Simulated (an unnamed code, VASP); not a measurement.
# Cross-check of Li2CO3 (liquid Li2CO3 at 1100 K) between VASP and the unnamed code

Aim: how closely do two programs agree when they are given the same cell, functional and k mesh? The cell is taken from a series of runs on this material, whose earlier steps may have relaxed or scaled it; both programs get it as it stands.

Calculated with the unnamed code; plane waves, with VASP 6.6.1 beside it; single point at r2SCAN.

**1. Set-up**

The cell holds 114 atoms: 19 C, 57 O and 38 Li. Cell: a = 10.916 Å, b = 10.916 Å, c = 10.916 Å, α = 90.0°, β = 90.0°, γ = 90.0°. As first built, before any earlier steps moved the atoms: 38 Li+, 19 CO3 2- placed at random, at 1.79 g/cm^3; overlaps pushed apart, then 10 ps at 1500 K with harmonic planar carbonate ions with charges +1 on C and -1 on O; Joung-Cheatham ions (J. Phys. Chem. B 112, 9020 (2008)); charges of ions scaled by 0.8. Snapshot after 20 ps at 1100 K and fixed volume.

**2. The unnamed code: single point, r2SCAN**

The unnamed code runs on its default PAW (the set named soft_2) files.

With cell and atoms fixed, the geometry can't cause a difference; cores, projectors, grids and the points listed under the comparison can.

input.yaml

```yaml
crystal:
  lattice:
    - [10.9164, 0.0, 0.0]
    - [0.0, 10.9164, 0.0]
    - [0.0, 0.0, 10.9164]
  atoms:
    - { symbol: C, position: [0.89497, 0.72218, 0.837] }
    - { symbol: O, position: [0.95071, 0.68244, 0.74195] }
    - { symbol: O, position: [0.85196, 0.81765, 0.83497] }
    - { symbol: O, position: [0.83931, 0.65342, 0.90593] }
    - { symbol: C, position: [0.97156, 0.10052, 0.70965] }
    - { symbol: O, position: [0.97993, 0.1642, 0.61143] }
    - { symbol: O, position: [0.87416, 0.11484, 0.76424] }
    - { symbol: O, position: [0.0635, 0.03486, 0.73938] }
    - { symbol: C, position: [0.23655, 0.72223, 0.92366] }
    - { symbol: O, position: [0.34756, 0.74314, 0.94996] }
    - { symbol: O, position: [0.18821, 0.62255, 0.90726] }
    - { symbol: O, position: [0.18266, 0.82182, 0.89784] }
    - { symbol: C, position: [0.406, 0.89295, 0.28666] }
    - { symbol: O, position: [0.46416, 0.88871, 0.39221] }
    - { symbol: O, position: [0.40669, 0.97822, 0.21885] }
    - { symbol: O, position: [0.3346, 0.79725, 0.25614] }
    - { symbol: C, position: [0.18602, 0.68827, 0.53814] }
    - { symbol: O, position: [0.09903, 0.69634, 0.45679] }
    - { symbol: O, position: [0.19258, 0.76002, 0.62798] }
    - { symbol: O, position: [0.28525, 0.66635, 0.49242] }
    - { symbol: C, position: [0.01002, 0.64162, 0.17766] }
    - { symbol: O, position: [0.12034, 0.64709, 0.1861] }
    - { symbol: O, position: [0.9795, 0.53173, 0.16474] }
    - { symbol: O, position: [0.93253, 0.72992, 0.1706] }
    - { symbol: C, position: [0.08616, 0.0015, 0.13312] }
    - { symbol: O, position: [0.18192, 0.0511, 0.07956] }
    - { symbol: O, position: [0.97689, 0.02612, 0.07632] }
    - { symbol: O, position: [0.07378, 0.01966, 0.24788] }
    - { symbol: C, position: [0.40907, 0.37581, 0.03243] }
    - { symbol: O, position: [0.3882, 0.35575, 0.92383] }
[... 78 atom lines left out ...]
    - { symbol: Li, position: [0.02514, 0.53591, 0.36362] }
    - { symbol: Li, position: [0.69274, 0.36421, 0.37445] }
    - { symbol: Li, position: [0.36018, 0.81988, 0.56853] }
    - { symbol: Li, position: [0.60477, 0.34859, 0.06734] }
    - { symbol: Li, position: [0.10186, 0.30972, 0.59143] }
    - { symbol: Li, position: [0.621, 0.4382, 0.6317] }
kpoints:
  mp_grid: { grid: [1, 1, 1] }
hamiltonian:
  xc: r2scan
scf:
  occupations: { method: fermi_dirac, width: 0.025 }
output:
  forces: true
  stress: true
```

Run with:

```bash
dft run input.yaml --threads 4 --pin off --max-ram 8192MiB --backend cpu --events-out ev --progress --plain --runs-dir out
```

Numbers of over 12 decimals in the logs are rounded to 6 here.

What it wrote:

```text
Engine: dft, aarch64-unknown-linux-gnu
Pseudopotentials: kind: paw
Pseudopotential: C, paw, valence charge 4, recommended cutoff 500 eV (meta_gga), C.paw
Pseudopotential: O, paw, valence charge 6, recommended cutoff 500 eV (meta_gga), O.paw
Pseudopotential: Li, paw, valence charge 3, recommended cutoff 500 eV (meta_gga), Li.paw
Functional definition: r2SCAN
  parameter k0 = 0.174
  parameter k1 = 0.065
  parameter a1 = 4.9479
  exchange = r2scan_x(k0 = k0, k1 = k1, a1 = a1)
  correlation = r2scan_c
Crystal: 114 atoms, lattice volume = 1300.883 Å³
Basis set: ecut = 500 eV, 33059 PW (Γ), exchange–correlation on 320×320×320 points (64 copies of the dense FFT grid, shifted against one another)
Bands: 380, of which v1, the nominal top of the filled ones, is band 266 counted from 1 (265 counted from 0)
Symmetry: 1 space group operations
Space group: P1 (ITA 1), of the structure as read, at distance tolerance 1.1e-4 Å
k-points: 1
Non-local potential: C, projectors of the file, l = 0: 2, l = 1: 2, l = 2: 1
Non-local potential: O, projectors of the file, l = 0: 2, l = 1: 2, l = 2: 1
Non-local potential: Li, projectors of the file, l = 0: 3, l = 1: 2, l = 2: 1
PAW form: soft (Blöchl's): semilocal exchange-correlation on the pseudo side does not see the compensation charge
PAW frozen core: C, regenerated for the run's functional (the file was generated under x = pbe(κ = 0.804, μ = 0.219515), c = pbe(β = 0.066725))
PAW frozen core: O, regenerated for the run's functional (the file was generated under x = pbe(κ = 0.804, μ = 0.219515), c = pbe(β = 0.066725))
PAW one-centre angular grid: C, 302 points (default); XC on 239 of its mesh's 2573 points in the sphere
PAW one-centre angular grid: O, 302 points (default); XC on 160 Gauss nodes
PAW one-centre angular grid: Li, 302 points (default); XC on 327 of its mesh's 2665 points in the sphere
Initial density: superposition of atomic densities (neutral atoms: chi_scale 0, normalization atom), corrected by the library's trained network
Initial wavefunctions: pseudopotential atomic-orbital guess
Functional: x = r2scan, c = r2scan; τ floored in thin density (d = 2e-4 eV/Å³)
SCF iter   1: F=—  HF=-45027.068610 eV  |F-HF|=—  |Δ(HF+E_count)|=         —  Δρ=9.78e-3  dr2=1.28e0  dr2_τ=1.18e1  ethr=1.77e-3  ⟨swp⟩=6.0  Hψ=1617  notcnv=0  defer=56
preconditioner: auto → Resta (q_TF=auto, 2.351 Å⁻¹)  ε∞=2.7  [insulator: Δε(μ)=2.514 eV  Ē_g=16.027 eV  σ=0.025 eV  W_gap=1.00  n_scr=256 (ndim 8)  ℏωp=21.0 eV  f_vac=0.163  D(μ)=0.00/eV (n_scr^D=0)  ε∞_Penn≈2.7]
SCF iter   2: F=—  HF=-45029.012651 eV  |F-HF|=—  |Δ(HF+E_count)|=    1.94e0  Δρ=4.63e-3  dr2=1.62e-1  dr2_τ=3.97e-2  ethr=2.41e-4  ⟨swp⟩=2.0  Hψ=669  notcnv=0  defer=110
SCF iter   3: F=—  HF=-45028.989389 eV  |F-HF|=—  |Δ(HF+E_count)|=   2.33e-2  Δρ=1.70e-3  dr2=3.89e-2  dr2_τ=2.67e-3  ethr=3.04e-5  ⟨swp⟩=2.0  Hψ=443  notcnv=0  defer=38
automatic band count: iteration 3 solves 308 bands in place of 380: the levels show a gap, and the empty bands left out lie too high to hold charge; the band table lists the bands solved (type scf.n_extra_bands for more)
SCF iter   4: F=—  HF=-45028.983400 eV  |F-HF|=—  |Δ(HF+E_count)|=   5.99e-3  Δρ=5.12e-4  dr2=4.10e-3  dr2_τ=5.02e-4  ethr=7.31e-6  ⟨swp⟩=2.0  Hψ=454  notcnv=0  defer=38
SCF iter   5: F=—  HF=-45028.983614 eV  |F-HF|=—  |Δ(HF+E_count)|=   2.14e-4  Δρ=2.74e-4  dr2=9.16e-4  dr2_τ=1.18e-4  ethr=7.70e-7  ⟨swp⟩=2.0  Hψ=575  notcnv=0  defer=38
SCF iter   6: F=—  HF=-45028.983683 eV  |F-HF|=—  |Δ(HF+E_count)|=   6.86e-5  Δρ=9.29e-5  dr2=1.10e-4  dr2_τ=1.23e-5  ethr=1.72e-7  ⟨swp⟩=2.0  Hψ=487  notcnv=0  defer=38
SCF iter   7: F=—  HF=-45028.983736 eV  |F-HF|=—  |Δ(HF+E_count)|=   5.27e-5  Δρ=3.63e-5  dr2=1.48e-5  dr2_τ=2.00e-6  ethr=2.07e-8  ⟨swp⟩=2.0  Hψ=533  notcnv=0  defer=38
SCF iter   8: F=—  HF=-45028.983795 eV  |F-HF|=—  |Δ(HF+E_count)|=   5.98e-5  Δρ=1.23e-5  dr2=2.29e-6  dr2_τ=2.58e-7  ethr=2.78e-9  ⟨swp⟩=2.0  Hψ=497  notcnv=0  defer=38
SCF iter   9: F=—  HF=-45028.983797 eV  |F-HF|=—  |Δ(HF+E_count)|=   1.76e-6  Δρ=5.05e-6  dr2=3.77e-7  dr2_τ=3.77e-8  ethr=4.30e-10  ⟨swp⟩=2.0  Hψ=483  notcnv=0  defer=38
SCF iter  10: F=—  HF=-45028.983797 eV  |F-HF|=—  |Δ(HF+E_count)|=   3.03e-7  Δρ=3.35e-6  dr2=1.33e-7  dr2_τ=1.81e-8  ethr=1.88e-11  ⟨swp⟩=4.0  Hψ=1028  notcnv=0
SCF iter  11: F=-45028.983797 eV  HF=-45028.983797 eV  |F-HF|=1.12e-8  |Δ(HF+E_count)|=   2.45e-8  Δρ=7.43e-7  dr2=8.25e-9  dr2_τ=7.82e-10  ethr=1.88e-11  ⟨swp⟩=4.0  Hψ=977  notcnv=0
SCF 1 converged in 11 iterations: F = -45028.983797 eV  dr2 = 8.25e-9
  greatest PAW one-centre occupation: 0.999 electrons in one spin orbital (limit 2), on the Li atom at site 111 (counted from 0), in its partial waves of l = 0
SCF converged after 11 iterations
Free energy (F): -45028.983797 eV
Harris-Foulkes:  -45028.983797 eV  (|F-HF|=1.12e-8)
Internal energy: -45028.983797 eV  (E = F + TS)
E sigma→0 (E₀):  -45028.983797 eV
Fermi energy:    3.375503 eV
--- Per-component energies (eV) ---
  E_band       = -6401.225514
  E_kinetic    = 12723.093314
  E_local      = -39807.731712  (includes V_loc(G=0)·N_el)
  E_nonlocal   = 1983.778724
  E_hartree    = 14467.927241
  E_xc         = -5473.365097
  E_vxc        = -7873.088354  (∫ρ·V_xc dr)
  E_paw        = -11903.709666  (= ΣΔE_a)
  E_vpaw       = -2890.348604  (= ΣTr[D̂ρ^β])
  E_aug_tail   = 0.056633  (compensation charges beyond the density's cutoff)
  E_vtau       = 527.163037  (kinetic-family band-sum trace: ∫τ·v_τ [+ j·A + Jᵃ·Aᵃ] dr)
  E_ewald      = -17016.741902
  E_core_change = -2.291333  (= ΣΔE_core)
  E_smearing   = -0.000000  (= −TS)
  E_closure    = -0.000000  (closes the sum)
  Σ components = -45028.983797   (vs F -45028.983797, Δ=0.00e0)
--- Forces (eV/Å), atoms counted from 1 ---
  atom   1  C      0.84411427    -6.22294876    -4.92282948
  atom   2  O      2.51706877    -1.19260635    -0.82240821
  atom   3  O     -2.30847670    14.16006843    -0.05213391
  atom   4  O     -1.31174323    -6.43010317     5.74196007
  atom   5  C      3.34683966    -0.30223891    -2.49452276
  atom   6  O      1.72443499     0.92464576    -1.97805116
  atom   7  O     -3.65897330    -0.14933082     3.50320849
  atom   8  O     -0.27525902    -1.05655052     1.12382030
  atom   9  C      0.06837364     2.99547053    -1.64604054
  atom  10  O      3.26243693    -1.49299448     1.61883921
  atom  11  O     -0.66685604    -3.37284699     0.60923668
  atom  12  O     -2.38989889     1.67235800    -0.02962860
  atom  13  C     -0.84032710    -7.06225328     5.28637950
  atom  14  O     -0.12330715     0.54959561    -1.12984026
  atom  15  O      0.37460583     5.81680697    -3.48980216
  atom  16  O      1.06930754     0.54648452    -0.63603016
  atom  17  C     -2.46586612     5.14797974    -3.40757422
  atom  18  O     -2.35681280    -1.58759998     0.26565261
  atom  19  O     -1.37839275     1.04372230     3.96709600
  atom  20  O      6.66225998    -4.39204616    -1.53374853
  atom  21  C     -1.58623044     0.19829339    -1.69079592
  atom  22  O      5.24476960     3.90002409     1.22344160
  atom  23  O     -4.18420110    -3.85458380    -0.32451211
  atom  24  O     -0.54009509     0.80895329     0.76533177
[...]
atom 107  Li    -0.38975923     0.38638539     0.14196551
  atom 108  Li    -0.36852214     1.11514828    -0.09621261
  atom 109  Li     0.27754788     0.04771700     1.39578448
  atom 110  Li    -0.20183685    -0.33444532     0.24252214
  atom 111  Li     0.51089135    -0.16178882    -0.23254856
  atom 112  Li     0.66255664     0.42953700     1.26727265
  atom 113  Li    -0.15643892     1.24423916    -0.30525384
  atom 114  Li     1.02197825    -0.08523364    -0.42791885
  max |Σ_I F_I| component: 3.11e-4 eV/Å
--- Stress (GPa, compression-positive) ---
        3.304282      -2.604598      -0.896284
       -2.604601       3.859595      -2.029225
       -0.896284      -2.029223       7.522237
  P = ⅓ Tr σ = 4.8954 GPa (48.954 kbar)
```

Elapsed: 44 s, on 4 threads of Arm Neoverse V1, shared host; peak memory 3.3 GiB.

The run ends at a pressure of 4.90 GPa, with forces up to 14 eV/Å.

**3. VASP: single point, r2SCAN**

The same cell, functional, mesh and smearing now go to VASP, with its own data sets and cutoff.

Lines of VASP's logs that name or quote its potential files are left out.

INCAR

```
SYSTEM = Li2CO3
PREC = Accurate
ENCUT = 650
EDIFF = 1E-05
NELM = 100
ISMEAR = -1
SIGMA = 0.025
LREAL = Auto
ALGO = Normal
METAGGA = R2SCAN
LASPH = .TRUE.
NBANDS = 345
LORBIT = 11
LWAVE = .FALSE.
LCHARG = .FALSE.
ISIF = 2
```

POSCAR

```
Li2CO3
1.0
   10.9164000000      0.0000000000      0.0000000000
    0.0000000000     10.9164000000      0.0000000000
    0.0000000000      0.0000000000     10.9164000000
C O Li
19 57 38
Direct
    0.8949700000      0.7221800000      0.8370000000
    0.9715600000      0.1005200000      0.7096500000
    0.2365500000      0.7222300000      0.9236600000
    0.4060000000      0.8929500000      0.2866600000
    0.1860200000      0.6882700000      0.5381400000
    0.0100200000      0.6416200000      0.1776600000
    0.0861600000      0.0015000000      0.1331200000
    0.4090700000      0.3758100000      0.0324300000
    0.5815600000      0.6692800000      0.6818700000
    0.4382200000      0.2571500000      0.5245000000
    0.6860600000      0.3451700000      0.8891300000
    0.6185100000      0.8864200000      0.0841700000
    0.8836500000      0.4275700000      0.5150800000
    0.1869500000      0.3553800000      0.3164000000
    0.7781500000      0.1938600000      0.2836900000
    0.0533600000      0.3589500000      0.8807600000
    0.3836500000      0.0562700000      0.7580500000
    0.8464500000      0.8566600000      0.4275600000
    0.5952800000      0.5335400000      0.3091400000
    0.9507100000      0.6824400000      0.7419500000
    0.8519600000      0.8176500000      0.8349700000
    0.8393100000      0.6534200000      0.9059300000
    0.9799300000      0.1642000000      0.6114300000
    0.8741600000      0.1148400000      0.7642400000
    0.0635000000      0.0348600000      0.7393800000
    0.3475600000      0.7431400000      0.9499600000
    0.1882100000      0.6225500000      0.9072600000
    0.1826600000      0.8218200000      0.8978400000
    0.4641600000      0.8887100000      0.3922100000
    0.4066900000      0.9782200000      0.2188500000
[... 78 atom lines left out ...]
    0.0251400000      0.5359100000      0.3636200000
    0.6927400000      0.3642100000      0.3744500000
    0.3601800000      0.8198800000      0.5685300000
    0.6047700000      0.3485900000      0.0673400000
    0.1018600000      0.3097200000      0.5914300000
    0.6210000000      0.4382000000      0.6317000000
```

KPOINTS

```
Automatic mesh
0
Gamma
1 1 1
0 0 0
```

PAW data sets: C, O and Li_sv (PBE family, release 64).

Run with:

```bash
export OMP_NUM_THREADS=5
mpirun -np 1 vasp_gam
```

What it wrote:

```text
[banner, memory and clock lines left out]
running    1 mpi-ranks, on    1 nodes
[...]
Offloading initialized ...    1 GPUs detected
[...]
|                                                                             |
|               ----> ADVICE to this user running VASP <----                  |
|                                                                             |
|     You enforced a specific xc type in the INCAR file but a different       |
|     [... a line on the potential file left out ...]
|     I HOPE YOU KNOW WHAT YOU ARE DOING!                                     |
|                                                                             |

 LDA part: xc-table for (None), standard interpolation
 POSCAR, INCAR and KPOINTS ok, starting setup
[...]
entering main loop
       N       E                     dE             d eps       ncg     rms          rms(c)
DAV:   1     0.710526098011E+04    0.71053E+04   -0.33965E+05   690   0.203E+03
DAV:   2    -0.187356025681E+03   -0.72926E+04   -0.68420E+04   794   0.530E+02
DAV:   3    -0.961977577919E+03   -0.77462E+03   -0.76568E+03   867   0.176E+02
DAV:   4    -0.103062627958E+04   -0.68649E+02   -0.68137E+02  1132   0.432E+01
[...]
DAV:  17    -0.811071489321E+03    0.78431E-04   -0.25517E-04   972   0.377E-02    0.129E-02
DAV:  18    -0.811071462694E+03    0.26627E-04   -0.29946E-05   652   0.139E-02    0.747E-03
DAV:  19    -0.811071472627E+03   -0.99330E-05   -0.14938E-05   564   0.112E-02
   1 F= -.81107147E+03 E0= -.81107147E+03  d E =-.238965E-11
```

OUTCAR, selected parts (step 3):

```text
  FREE ENERGIE OF THE ION-ELECTRON SYSTEM (eV)
  ---------------------------------------------------
  free  energy   TOTEN  =      -811.0714726271 eV

  energy  without entropy=     -811.0714726271  energy(sigma->0) =     -811.07147263
```

The run ends at a pressure of 5.42 GPa, with forces up to 15 eV/Å.

**4. Differences**

Known differences besides the PAW data sets themselves: VASP keeps PBE cores, the unnamed code makes them for the functional; the cutoff is 500 eV in the unnamed code and 650 eV in VASP (PREC = Accurate, projectors in real space). Total energies have different zeros and are not compared.

Compared:

| quantity | unnamed code | VASP | difference |
| --- | --- | --- | --- |
| pressure (GPa) | 4.90 | 5.42 | -0.53 |
| gap on the k mesh (eV) | 1.625 | 1.607 | +0.018 |

Forces on 10 of the 114 atoms, picked by the larger force of the two programs (eV/Å; atoms numbered as in POSCAR):

| atom | unnamed code x, y, z | VASP x, y, z |
| --- | --- | --- |
| C4 | -0.840, -7.062, 5.286 | -0.805, -7.344, 5.519 |
| C7 | -3.240, 8.502, -0.951 | -3.244, 8.214, -1.082 |
| C12 | 3.050, -3.551, -7.185 | 3.018, -3.413, -6.954 |
| C19 | -5.494, -3.240, 6.921 | -5.862, -3.359, 7.038 |
| O21 | -2.308, 14.160, -0.052 | -2.682, 15.036, -0.084 |
| O22 | -1.312, -6.430, 5.742 | -1.551, -6.770, 6.034 |
| O34 | 6.662, -4.392, -1.534 | 7.158, -4.502, -1.760 |
| O58 | -3.959, 3.185, -8.822 | -4.211, 3.417, -9.457 |
| O63 | 7.239, -9.474, 1.860 | 7.890, -9.845, 1.975 |
| O76 | 5.582, 0.936, -9.184 | 6.052, 1.007, -9.784 |

The forces differ by 204 meV/Å r.m.s., which is 7.7 % of the r.m.s. force of 2.65 eV/Å (both taken over all components).

**5. What came out**

| Quantity | Value |
| --- | --- |
| r.m.s. force difference (single point, r2SCAN) | 7.7 % of the r.m.s. force |
| difference in pressure (single point, r2SCAN) | -0.53 GPa |

What this shows: The r.m.s. force difference is 7.7 % of the r.m.s. force (single point, r2SCAN), beyond the 3 % picked in this series as the mark of a large difference. No further run was made for the single point, r2SCAN pair, so its cause stays open. Differences of this kind measure data sets and numerical settings, not the functional's error against experiment.

[Lines on the potential files, build, host, timing and source positions are cut from VASP's logs without a mark.]

[Logs are printed without paths, hosts, clocks, repeated set-up lines and the standing remarks that a program may print on its own settings, such as how far it seeks lower states.]

[Hosts, paths, dates, database ids (printed as entryN), source tags and the programs' standing remarks are cut or masked in the printed files.]
